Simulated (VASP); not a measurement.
Here is a VASP 6.6.1 calculation.

File INCAR:

```
SYSTEM = HfMg3
PREC = Accurate
ENCUT = 520
EDIFF = 1E-7
ISMEAR = -1
SIGMA = 0.05
LREAL = .FALSE.
LASPH = .TRUE.
NELM = 60
ALGO = Normal
ISIF = 2
LWAVE = .FALSE.
LCHARG = .FALSE.
GGA = PE
NBANDS = 16
```

File KPOINTS:

```
regular mesh
0
G
  8 8 8
  0 0 0
```

The input POSCAR:

```
HfMg3
1.0
   -2.2263530000      2.2263530000      4.4846200000
    2.2263530000     -2.2263530000      4.4846200000
    2.2263530000      2.2263530000     -4.4846200000
Hf Mg
1 3
Direct
    0.0124840000      0.0102330000      0.0183790000
    0.7654620000      0.2514910000      0.5210720000
    0.2509510000      0.7651820000      0.5091930000
    0.4994420000      0.4903530000     -0.0078160000
```

Potentials or basis: VASP PAW PBE potentials, release 64 (Hf_pv, Mg).

Run with:

```sh
$ cat potpaw_PBE.64/Hf_pv/POTCAR potpaw_PBE.64/Mg/POTCAR > POTCAR
$ mpirun -np 1 vasp_std > vasp.out
```

Question: Predict the largest force.

Answer: 0.362 eV/Å.

Question: Predict the band gap on the k mesh.

Answer: None (metal or under the smearing width).

Forces in eV/Å, atoms in the order of the input:
```
Hf  -0.199 -0.151 -0.057
Mg   0.030 -0.223  0.111
Mg  -0.150  0.211 -0.108
Mg   0.319  0.163  0.054
```

The run has no spin-orbit coupling, so splittings on Hf are missing.

The PBE single point behind this (4 atoms in its input) needed 5 min of wall time on one MPI rank of AMD EPYC 9R14 (Zen 4). The host was shared with other jobs.
